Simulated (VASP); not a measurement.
# CdS in VASP: further runs

The runs below take CdS through single point, relaxation of cell and atoms, with r2SCAN, PBE+D3(BJ), PBEsol.

All numbers are computed with VASP 6.6.1; they aren't measurements. Logs are shortened: lines on timing, memory, paths and dates and some standing lists are left out, and cuts for length are marked.

**1. The cell of the first run**

It takes space group P6_3mc (No. 186, hexagonal). Conventional cell: a = 4.129 Å, b = 4.129 Å, c = 6.703 Å, α = 90.00°, β = 90.00°, γ = 120.00°. Cd (site symmetry 3m) has 4 S at 2.52 to 2.53 Å within 3.3 Å. S (site symmetry 3m) has 4 Cd at 2.52 to 2.53 Å within 3.3 Å.

**2. Single point, r2SCAN (strain hydro of -0.005, then relaxed in part)**

The input, POSCAR:

```
CdS
1.0
    4.1292497555      0.0000000000      0.0000000000
   -2.0646248777      3.5760351868      0.0000000000
    0.0000000000      0.0000000000      6.7033150000
Cd S
2 2
Direct
    0.3333333333      0.6666666667     -0.0010371556
    0.6666666667      0.3333333333      0.4989628444
    0.3333333333      0.6666666667      0.3760371556
    0.6666666667      0.3333333333      0.8760371556
```

The input, INCAR.step1:

```
SYSTEM = CdS
  PREC = Accurate
  ENCUT = 520
  ISMEAR = 0
  SIGMA = 0.01
  LREAL = .False.
  LASPH = .True.
  NELM = 100
  NBANDS = 26
  GGA = PE
  ALGO = Normal
  EDIFF = 1E-4
  LWAVE = .True.
  LCHARG = .False.
```

The input, INCAR.step2:

```
SYSTEM = CdS
  PREC = Accurate
  ENCUT = 520
  EDIFF = 1E-7
  ISMEAR = 0
  SIGMA = 0.01
  LREAL = .False.
  LASPH = .True.
  NELM = 100
  ALGO = Normal
  ISIF = 2
  LWAVE = .False.
  LCHARG = .True.
  METAGGA = R2SCAN
  LMIXTAU = .True.
  LELF = .True.
  LVHAR = .True.
  NBANDS = 26
  ISTART = 1
```

The input, KPOINTS:

```
regular mesh
0
Gamma
  6 6 4
  0 0 0
```

Potentials or basis: VASP PAW PBE potentials, release 64 (Cd, S).

On the command line:

```console
> cat potpaw_PBE.64/Cd/POTCAR potpaw_PBE.64/S/POTCAR > POTCAR
> cp INCAR.step1 INCAR
> mpirun -np 1 vasp_std > vasp.out
> cp INCAR.step2 INCAR
> mpirun -np 1 vasp_std > vasp.out
```

OUTCAR:

```text
SYSTEM = CdS
   PREC = Accurate
   ENCUT = 520
   EDIFF = 1E-7
   ISMEAR = 0
   LREAL = .False.
   LASPH = .True.
   NELM = 100
   ISIF = 2
   METAGGA = R2SCAN
   ISTART = 1

 ion  position               nearest neighbor table
   1  0.333  0.667  0.999-   4 2.52   4 2.52   4 2.52   3 2.53
   2  0.667  0.333  0.499-   3 2.52   3 2.52   3 2.52   4 2.53
   3  0.333  0.667  0.376-   2 2.52   2 2.52   2 2.52   1 2.53
   4  0.667  0.333  0.876-   1 2.52   1 2.52   1 2.52   2 2.53

  LATTYP: Found a hexagonal cell.
 ALAT       =     4.1292497555
 C/A-ratio  =     1.6233735901

  Lattice vectors:

 A1 = (   4.1292497555,   0.0000000000,   0.0000000000)
 A2 = (  -2.0646248777,   3.5760351868,   0.0000000000)
 A3 = (   0.0000000000,   0.0000000000,   6.7033150000)

Analysis of symmetry for initial positions (statically):
=====================================================================
 Subroutine PRICEL returns:
 Original cell was already a primitive cell.

 Routine SETGRP: Setting up the symmetry group for a
 hexagonal supercell.

 Subroutine GETGRP returns: Found 12 space group operations
 (whereof  6 operations were pure point group operations)
 out of a pool of 24 trial point group operations.

The static configuration has the point symmetry C_3v.
 The point group associated with its full space group is C_6v.

Analysis of symmetry for dynamics (positions and initial velocities):
=====================================================================
 Subroutine PRICEL returns:
 Original cell was already a primitive cell.

 Routine SETGRP: Setting up the symmetry group for a
 hexagonal supercell.

 Subroutine GETGRP returns: Found 12 space group operations
 (whereof  6 operations were pure point group operations)
 out of a pool of 24 trial point group operations.

The dynamic configuration has the point symmetry C_3v.
 The point group associated with its full space group is C_6v.

 Subroutine INISYM returns: Found 12 space group operations
 (whereof  6 operations are pure point group operations),
 and found     1 'primitive' translations

----------------------------------------------------------------------------------------

                                     Primitive cell

  volume of cell :      98.9834

  direct lattice vectors                    reciprocal lattice vectors
     4.129249756  0.000000000  0.000000000     0.242174743  0.139819653  0.000000000
    -2.064624878  3.576035187  0.000000000     0.000000000  0.279639307  0.000000000
     0.000000000  0.000000000  6.703315000     0.000000000  0.000000000  0.149179921

  length of vectors
     4.129249756  4.129249755  6.703315000     0.279639307  0.279639307  0.149179921

  position of ions in fractional coordinates (direct lattice)
     0.333333333  0.666666667  0.998962844
     0.666666667  0.333333333  0.498962844
     0.333333333  0.666666667  0.376037156
     0.666666667  0.333333333  0.876037156

  ion indices of the primitive-cell ions
   primitive index   ion index
                 1           1
                 2           2
                 3           3
                 4           4

----------------------------------------------------------------------------------------

 KPOINTS: regular mesh

Automatic generation of k-mesh.
 Grid dimensions read from file:
 generate k-points for:    6    6    4

 Generating k-lattice:

  Cartesian coordinates                     Fractional coordinates (reciprocal lattice)
     0.040362457  0.023303276  0.000000000     0.166666667  0.000000000  0.000000000
     0.000000000  0.046606551  0.000000000     0.000000000  0.166666667  0.000000000
     0.000000000  0.000000000  0.037294980     0.000000000  0.000000000  0.250000000

  Length of vectors
     0.046606551  0.046606551  0.037294980

  Shift w.r.t. Gamma in fractional coordinates (k-lattice)
     0.000000000  0.000000000  0.000000000

 Subroutine IBZKPT returns following result:
 ===========================================

 Found     21 irreducible k-points:

 Following reciprocal coordinates:
            Coordinates               Weight
  0.000000  0.000000  0.000000      1.000000
  0.166667  0.000000  0.000000      6.000000
  0.333333  0.000000  0.000000      6.000000
  0.500000  0.000000  0.000000      3.000000
  0.166667  0.166667  0.000000      6.000000
  0.333333  0.166667  0.000000     12.000000
[... 13 lines left out ...]
  0.333333  0.166667  0.500000     12.000000
  0.333333  0.333333  0.500000      2.000000
   k-points           NKPTS =     21   k-points in BZ     NKDIM =     21   number of bands    NBANDS=     26
   number of dos      NEDOS =    301   number of ions     NIONS =      4
   total plane-waves  NPLWV =  51200
   dimension x,y,z NGX =    32 NGY =   32 NGZ =   50
   dimension x,y,z NGXF=    64 NGYF=   64 NGZF=  100
   ions per type =               2   2
   NGX,Y,Z   is equivalent  to a cutoff of  12.88, 12.88, 12.40 a.u.
[... 64 lines left out ...]
 fundamental gap:      1.6935065090
 Fermi energy:         1.1258590166

 k-point     1 :       0.0000    0.0000    0.0000
  band No.  band energies     occupation
      1     -11.8247      2.00000
      2     -11.3854      2.00000
      3      -6.8830      2.00000
      4      -6.8781      2.00000
      5      -6.8781      2.00000
      6      -6.7853      2.00000
[... 18 lines left out ...]
     25       9.2072      0.00000
     26       9.2709      0.00000

 k-point     2 :       0.1667    0.0000    0.0000
  band No.  band energies     occupation
      1     -11.7283      2.00000
      2     -11.3442      2.00000
      3      -6.8507      2.00000
      4      -6.8378      2.00000
      5      -6.7984      2.00000
      6      -6.7332      2.00000
[... 18 lines left out ...]
     25       9.1396      0.00000
     26       9.8139      0.00000

 k-point     3 :       0.3333    0.0000    0.0000
  band No.  band energies     occupation
      1     -11.5202      2.00000
      2     -11.2754      2.00000
      3      -6.7927      2.00000
      4      -6.7744      2.00000
      5      -6.6384      2.00000
      6      -6.6119      2.00000
[... 18 lines left out ...]
     25       9.8516      0.00000
     26      10.5962      0.00000

 k-point     4 :       0.5000    0.0000    0.0000
  band No.  band energies     occupation
      1     -11.3972      2.00000
      2     -11.2596      2.00000
      3      -6.7752      2.00000
      4      -6.7539      2.00000
      5      -6.5569      2.00000
      6      -6.5435      2.00000
[... 18 lines left out ...]
     25       9.9611      0.00000
     26      11.9414      0.00000

 k-point     5 :       0.1667    0.1667    0.0000
  band No.  band energies     occupation
      1     -11.5754      2.00000
      2     -11.2901      2.00000
      3      -6.7994      2.00000
      4      -6.7892      2.00000
      5      -6.6659      2.00000
      6      -6.6654      2.00000
[... 18 lines left out ...]
     25       9.7730      0.00000
     26      10.2361      0.00000

 k-point     6 :       0.3333    0.1667    0.0000
  band No.  band energies     occupation
      1     -11.3987      2.00000
      2     -11.2601      2.00000
      3      -6.7858      2.00000
      4      -6.7256      2.00000
      5      -6.5815      2.00000
      6      -6.5644      2.00000
[... 340 lines left out ...]
 k-point    18 :       0.5000    0.0000    0.5000
  band No.  band energies     occupation
      1     -11.3177      2.00000
      2     -11.3177      2.00000
      3      -6.7358      2.00000
      4      -6.7358      2.00000
      5      -6.6513      2.00000
      6      -6.6513      2.00000
[... 18 lines left out ...]
     25      10.0579      0.00000
     26      10.0579      0.00000

 k-point    19 :       0.1667    0.1667    0.5000
  band No.  band energies     occupation
      1     -11.4239      2.00000
      2     -11.4239      2.00000
      3      -6.7422      2.00000
      4      -6.7422      2.00000
      5      -6.7129      2.00000
      6      -6.7129      2.00000
[... 18 lines left out ...]
     25       9.6114      0.00000
     26       9.6114      0.00000

 k-point    20 :       0.3333    0.1667    0.5000
  band No.  band energies     occupation
      1     -11.3187      2.00000
      2     -11.3187      2.00000
      3      -6.7102      2.00000
      4      -6.7102      2.00000
      5      -6.6596      2.00000
      6      -6.6596      2.00000
[... 18 lines left out ...]
     25      10.0951      0.00000
     26      10.0951      0.00000

 k-point    21 :       0.3333    0.3333    0.5000
  band No.  band energies     occupation
      1     -11.2848      2.00000
      2     -11.2848      2.00000
      3      -6.6774      2.00000
      4      -6.6774      2.00000
      5      -6.6582      2.00000
      6      -6.6582      2.00000
[... 18 lines left out ...]
     25      10.8537      0.00000
     26      10.8537      0.00000

------------------------ aborting loop because EDIFF is reached ----------------------------------------

  FORCE on cell =-STRESS in cart. coord.  units (eV):
  Direction    XX          YY          ZZ          XY          YZ          ZX
  --------------------------------------------------------------------------------------
  -------------------------------------------------------------------------------------
  Total        1.2350403      1.2350403      1.2718338      0.0000000     -0.0000000      0.0000000
  in kB       19.9907532     19.9907532     20.5863046      0.0000000     -0.0000000      0.0000000
  external PRESSURE =      20.1892703 kB  Pullay stress =       0.0000000 kB

 VOLUME and BASIS-vectors are now :
 -----------------------------------------------------------------------------
  energy-cutoff  :      520.00
  volume of cell :       98.98
      direct lattice vectors                 reciprocal lattice vectors
     4.129249756  0.000000000  0.000000000     0.242174743  0.139819653  0.000000000
    -2.064624878  3.576035187  0.000000000     0.000000000  0.279639307  0.000000000
     0.000000000  0.000000000  6.703315000     0.000000000  0.000000000  0.149179921

 POSITION                                       TOTAL-FORCE (eV/Angst)
 -----------------------------------------------------------------------------------
     -0.00000      2.38402      6.69636         0.000000      0.000000     -0.000422
      2.06462      1.19201      3.34471        -0.000000     -0.000000     -0.000422
     -0.00000      2.38402      2.52070        -0.000000     -0.000000      0.000422
      2.06462      1.19201      5.87235        -0.000000     -0.000000      0.000422
 -----------------------------------------------------------------------------------
    total drift:                               -0.000000     -0.000000     -0.005220

  FREE ENERGIE OF THE ION-ELECTRON SYSTEM (eV)
  ---------------------------------------------------
  free  energy   TOTEN  =       -59.3617539987 eV

  energy  without entropy=      -59.3617539987  energy(sigma->0) =      -59.36175400
```

Wall time 1.8 min (1 thread of Intel Xeon 6975P-C (Granite Rapids), shared host); peak memory 0.24 GiB.

Results:

```
Free energy            : -59.3618 eV
Pressure               : 2.0 GPa
Band gap on the k mesh : 1.69 eV
```

Caveat: the cell differs from its parent crystal (strain hydro of -0.005, then relaxed in part); the PAW data sets were made with another functional, which shifts forces and pressure a little.

**3. Single point, PBE+D3(BJ)**

This run uses another cell than the first one, of 25.08 Å³/atom.

The input, INCAR:

```
SYSTEM = CdS
ALGO = Normal
EDIFF = 1E-7
ENCUT = 520
GGA = PE
ISIF = 2
ISMEAR = 0
IVDW = 12
LASPH = .TRUE.
LCHARG = .FALSE.
LREAL = .FALSE.
LWAVE = .FALSE.
NBANDS = 26
NELM = 60
PREC = Accurate
SIGMA = 0.01
```

The input, KPOINTS:

```
k-points
0
G
  9 9 4
  0 0 0
```

The input, POSCAR:

```
CdS
1.0
    4.1429487095      0.0000000000      0.0000000000
   -2.0714743547      3.5878988290      0.0000000000
    0.0000000000      0.0000000000      6.7488403289
Cd S
2 2
Direct
    0.3333333333      0.6666666667     -0.0005941642
    0.6666666667      0.3333333333      0.4994058358
    0.3333333333      0.6666666667      0.3755941642
    0.6666666667      0.3333333333      0.8755941642
```

Potentials or basis: VASP PAW PBE potentials, release 64 (Cd, S).

On the command line:

```console
> cat potpaw_PBE.64/Cd/POTCAR potpaw_PBE.64/S/POTCAR > POTCAR
> mpirun -np 1 vasp_std > vasp.out
```

Wall time 41 s (1 thread of Intel Xeon 6975P-C (Granite Rapids), shared host); peak memory 0.26 GiB.

The run converged. Its results:

| Item | Value |
| --- | --- |
| Free energy | -13.4777 eV |
| Pressure | 0.3 GPa |
| Band gap on the k mesh | 1.20 eV |
| Dispersion energy per atom | -0.303 eV |

Levels at points of the mesh, in eV from the valence-band top:
```csv
k point,band 16,band 17,band 18,band 19,band 20,band 21
"(0.00, 0.00, 0.00)",-0.05,0.00,0.00,1.20,2.80,6.49
"(0.00, 0.00, 0.50)",-0.39,-0.39,-0.39,2.85,2.85,6.18
```

**4. Single point, PBEsol (strain xx of +0.005, then relaxed in part)**

The input, INCAR:

```
SYSTEM = CdS
  PREC = Accurate
  ENCUT = 520
  EDIFF = 1E-7
  ISMEAR = 0
  SIGMA = 0.01
  LREAL = .False.
  LASPH = .True.
  NELM = 60
  ALGO = Normal
  ISIF = 2
  LWAVE = .False.
  LCHARG = .False.
  GGA = PS
  NBANDS = 26
```

The input, KPOINTS:

```
regular mesh
0
Gamma
  6 6 4
  0 0 0
```

The input, POSCAR:

```
CdS
1.0
    4.1444775179      0.0000000000      0.0000000000
   -2.0722387590      3.5713659860      0.0000000000
    0.0000000000      0.0000000000      6.7097002086
Cd S
2 2
Direct
    0.3334439815      0.6668879631     -0.0010448490
    0.6665560185      0.3331120369      0.4989551510
    0.3324846645      0.6649693291      0.3760448490
    0.6675153355      0.3350306709      0.8760448490
```

On the command line:

```console
> cat potpaw_PBE.64/Cd/POTCAR potpaw_PBE.64/S/POTCAR > POTCAR
> mpirun -np 1 vasp_std > vasp.out
```

It took 42 s on 1 thread of Intel Xeon 6975P-C (Granite Rapids), shared host; peak memory 0.25 GiB.

The run converged. Its results:

```yaml
Free_energy: -13.6308 eV
Pressure: 0.1 GPa
Band_gap_on_the_k_mesh: 1.08 eV
```

Stress tensor (GPa, compression positive):
```
-0.03  0.00  0.00
 0.00  0.14  0.00
 0.00  0.00  0.17
```

Levels at points of the mesh, in eV from the valence-band top:
| k point | band 14 | band 15 | band 16 | band 17 | band 18 | band 19 | band 20 | band 21 | band 22 | band 23 |
| --- | --- | --- | --- | --- | --- | --- | --- | --- | --- | --- |
| (0.00, 0.00, 0.00) | -0.80 | -0.77 | -0.05 | -0.02 | 0.00 | 1.08 | 2.65 | 6.34 | 6.39 | 6.70 |
| (0.50, 0.00, 0.00) | -3.61 | -2.71 | -1.92 | -1.34 | -0.77 | 3.64 | 3.76 | 4.99 | 6.31 | 6.95 |
| (0.00, 0.50, 0.00) | -3.58 | -2.71 | -1.95 | -1.33 | -0.80 | 3.60 | 3.71 | 4.96 | 6.35 | 6.91 |
| (0.00, 0.00, 0.50) | -2.52 | -0.42 | -0.42 | -0.40 | -0.40 | 2.74 | 2.74 | 6.07 | 6.07 | 6.70 |
| (0.50, 0.00, 0.50) | -4.23 | -1.38 | -1.38 | -1.35 | -1.35 | 3.36 | 3.36 | 5.27 | 5.27 | 7.78 |
| (0.00, 0.50, 0.50) | -4.21 | -1.41 | -1.41 | -1.36 | -1.36 | 3.35 | 3.35 | 5.25 | 5.25 | 7.79 |

Caveat: the cell differs from its parent crystal (strain xx of +0.005, then relaxed in part); the PAW data sets were made with another functional, which shifts forces and pressure a little.

**5. Relaxation of cell and atoms, PBE+D3(BJ)**

This run uses another cell than the first one, of 25.12 Å³/atom.

The input, INCAR:

```
PREC = Accurate
ENCUT = 600
EDIFF = 1E-6
ISMEAR = 0
SIGMA = 0.01
LREAL = False
LASPH = True
NELM = 60
ALGO = Normal
ISIF = 3
LWAVE = False
LCHARG = False
GGA = PE
IVDW = 12
IBRION = 2
NSW = 80
EDIFFG = -0.001
```

The input, KPOINTS:

```
regular mesh
0
Gamma
  9 9 4
```

The input, POSCAR:

```
CdS
1.0
    4.1499997542      0.0000000000      0.0000000000
   -2.0749998771      3.5940052129      0.0000000000
    0.0000000000      0.0000000000      6.7370000000
Cd S
2 2
Direct
    0.3333333333      0.6666666667     -0.0010371556
    0.6666666667      0.3333333333      0.4989628444
    0.3333333333      0.6666666667      0.3760371556
    0.6666666667      0.3333333333      0.8760371556
```

On the command line:

```console
> cat potpaw_PBE.64/Cd/POTCAR potpaw_PBE.64/S/POTCAR > POTCAR
> mpirun -np 1 vasp_std > vasp.out
```

It took 7.2 min on 1 thread of Intel Xeon 6975P-C (Granite Rapids), shared host; peak memory 0.31 GiB.

It converged, with:

```yaml
Free_energy: -13.4781 eV
Relaxed_volume: 25.21 Å³/atom
Relaxed_cell: a = 4.151 Å, b = 4.151 Å, c = 6.760 Å, α = 90.00°, β = 90.00°, γ = 120.00°
Space_group_after_relaxing_to_0.1_Å: P6_3mc (No. 186)
Energy_gained_by_relaxing: 0.1 meV/atom
Ionic_steps: 32
Pressure_after_relaxing: 0.0 GPa
Band_gap_on_the_k_mesh: 1.19 eV
Dispersion_energy_per_atom: -0.301 eV
```

The path:
```tsv
step	energy change (eV)	largest force (eV/Å)	pressure (GPa)	volume (Å³)
1	0.0000	0.0023	0.21	100.48
2	-0.0003	0.0095	-0.06	100.97
3	-0.0003	0.0080	-0.06	100.88
4	-0.0003	0.0070	-0.01	100.80
5	-0.0003	0.0079	0.03	100.79
6	-0.0003	0.0096	0.06	100.77
7	-0.0003	0.0090	0.05	100.78
8	-0.0004	0.0081	0.02	100.81
9	-0.0004	0.0059	-0.01	100.88
10	-0.0004	0.0064	-0.01	100.86
11	-0.0004	0.0071	0.00	100.84
12	-0.0004	0.0051	0.01	100.84
13	-0.0004	0.0014	0.01	100.84
14	-0.0004	0.0000	0.01	100.84
15	-0.0004	0.0006	0.01	100.84
16	-0.0004	0.0002	0.02	100.85
17	-0.0004	0.0002	-0.01	100.87
18	-0.0004	0.0004	-0.01	100.86
19	-0.0004	0.0005	-0.02	100.85
20	-0.0004	0.0004	-0.01	100.85
21	-0.0004	0.0003	0.00	100.85
22	-0.0004	0.0003	0.00	100.85
23	-0.0004	0.0002	0.00	100.85
24	-0.0004	0.0001	0.00	100.85
25	-0.0004	0.0001	0.00	100.85
26	-0.0004	0.0009	0.00	100.85
27	-0.0004	0.0025	0.00	100.86
28	-0.0004	0.0021	0.00	100.85
29	-0.0004	0.0013	0.00	100.85
30	-0.0004	0.0012	0.00	100.85
31	-0.0004	0.0010	0.00	100.85
32	-0.0004	0.0010	0.00	100.85
```

Final structure:
```xyz
4
Lattice="4.1506 0.0000 0.0000 -2.0753 3.5945 0.0000 0.0000 0.0000 6.7597" Properties=species:S:1:pos:R:3 pbc="T T T"
Cd    0.0000    2.3964    6.7555
Cd    2.0753    1.1982    3.3756
S     0.0000    2.3964    2.5392
S     2.0753    1.1982    5.9191
```

Levels at points of the mesh, in eV from the valence-band top:
```
           k point  band 16  band 17  band 18  band 19  band 20  band 21
(0.00, 0.00, 0.00)    -0.05     0.00     0.00     1.19     2.79     6.49
(0.00, 0.00, 0.50)    -0.38    -0.38    -0.38     2.83     2.83     6.17
```

Zero-point motion and thermal expansion aren't in these numbers.

**6. Overview**

```tsv
task	level	cell	k mesh	cutoff (eV)	gap on the mesh (eV)	pressure (GPa)
single point	r2SCAN	a = 4.129, b = 4.129, c = 6.703 Å, angles 90.0, 90.0, 120.0°, 4 atoms	6 × 6 × 4	520	1.69	2.0
single point	PBE+D3(BJ)	a = 4.143, b = 4.143, c = 6.749 Å, angles 90.0, 90.0, 120.0°, 4 atoms	9 × 9 × 4	520	1.20	0.3
single point	PBEsol	a = 4.144, b = 4.129, c = 6.710 Å, angles 90.0, 90.0, 120.1°, 4 atoms	6 × 6 × 4	520	1.08	0.1
relaxation of cell and atoms	PBE+D3(BJ)	relaxed from a = 4.150, b = 4.150, c = 6.737 Å, angles 90.0, 90.0, 120.0°, 4 atoms	9 × 9 × 4	600	1.19	0.0
```

Alike in all rows: potentials or basis VASP PAW PBE potentials, release 64 (Cd, S); no spin polarisation; smearing gaussian 0.01 eV.

Caveats: the PAW data sets were made with another functional, which shifts forces and pressure a little (at least some runs).

Total energies depend on the potentials used, so only differences within one code and one set of settings carry meaning.
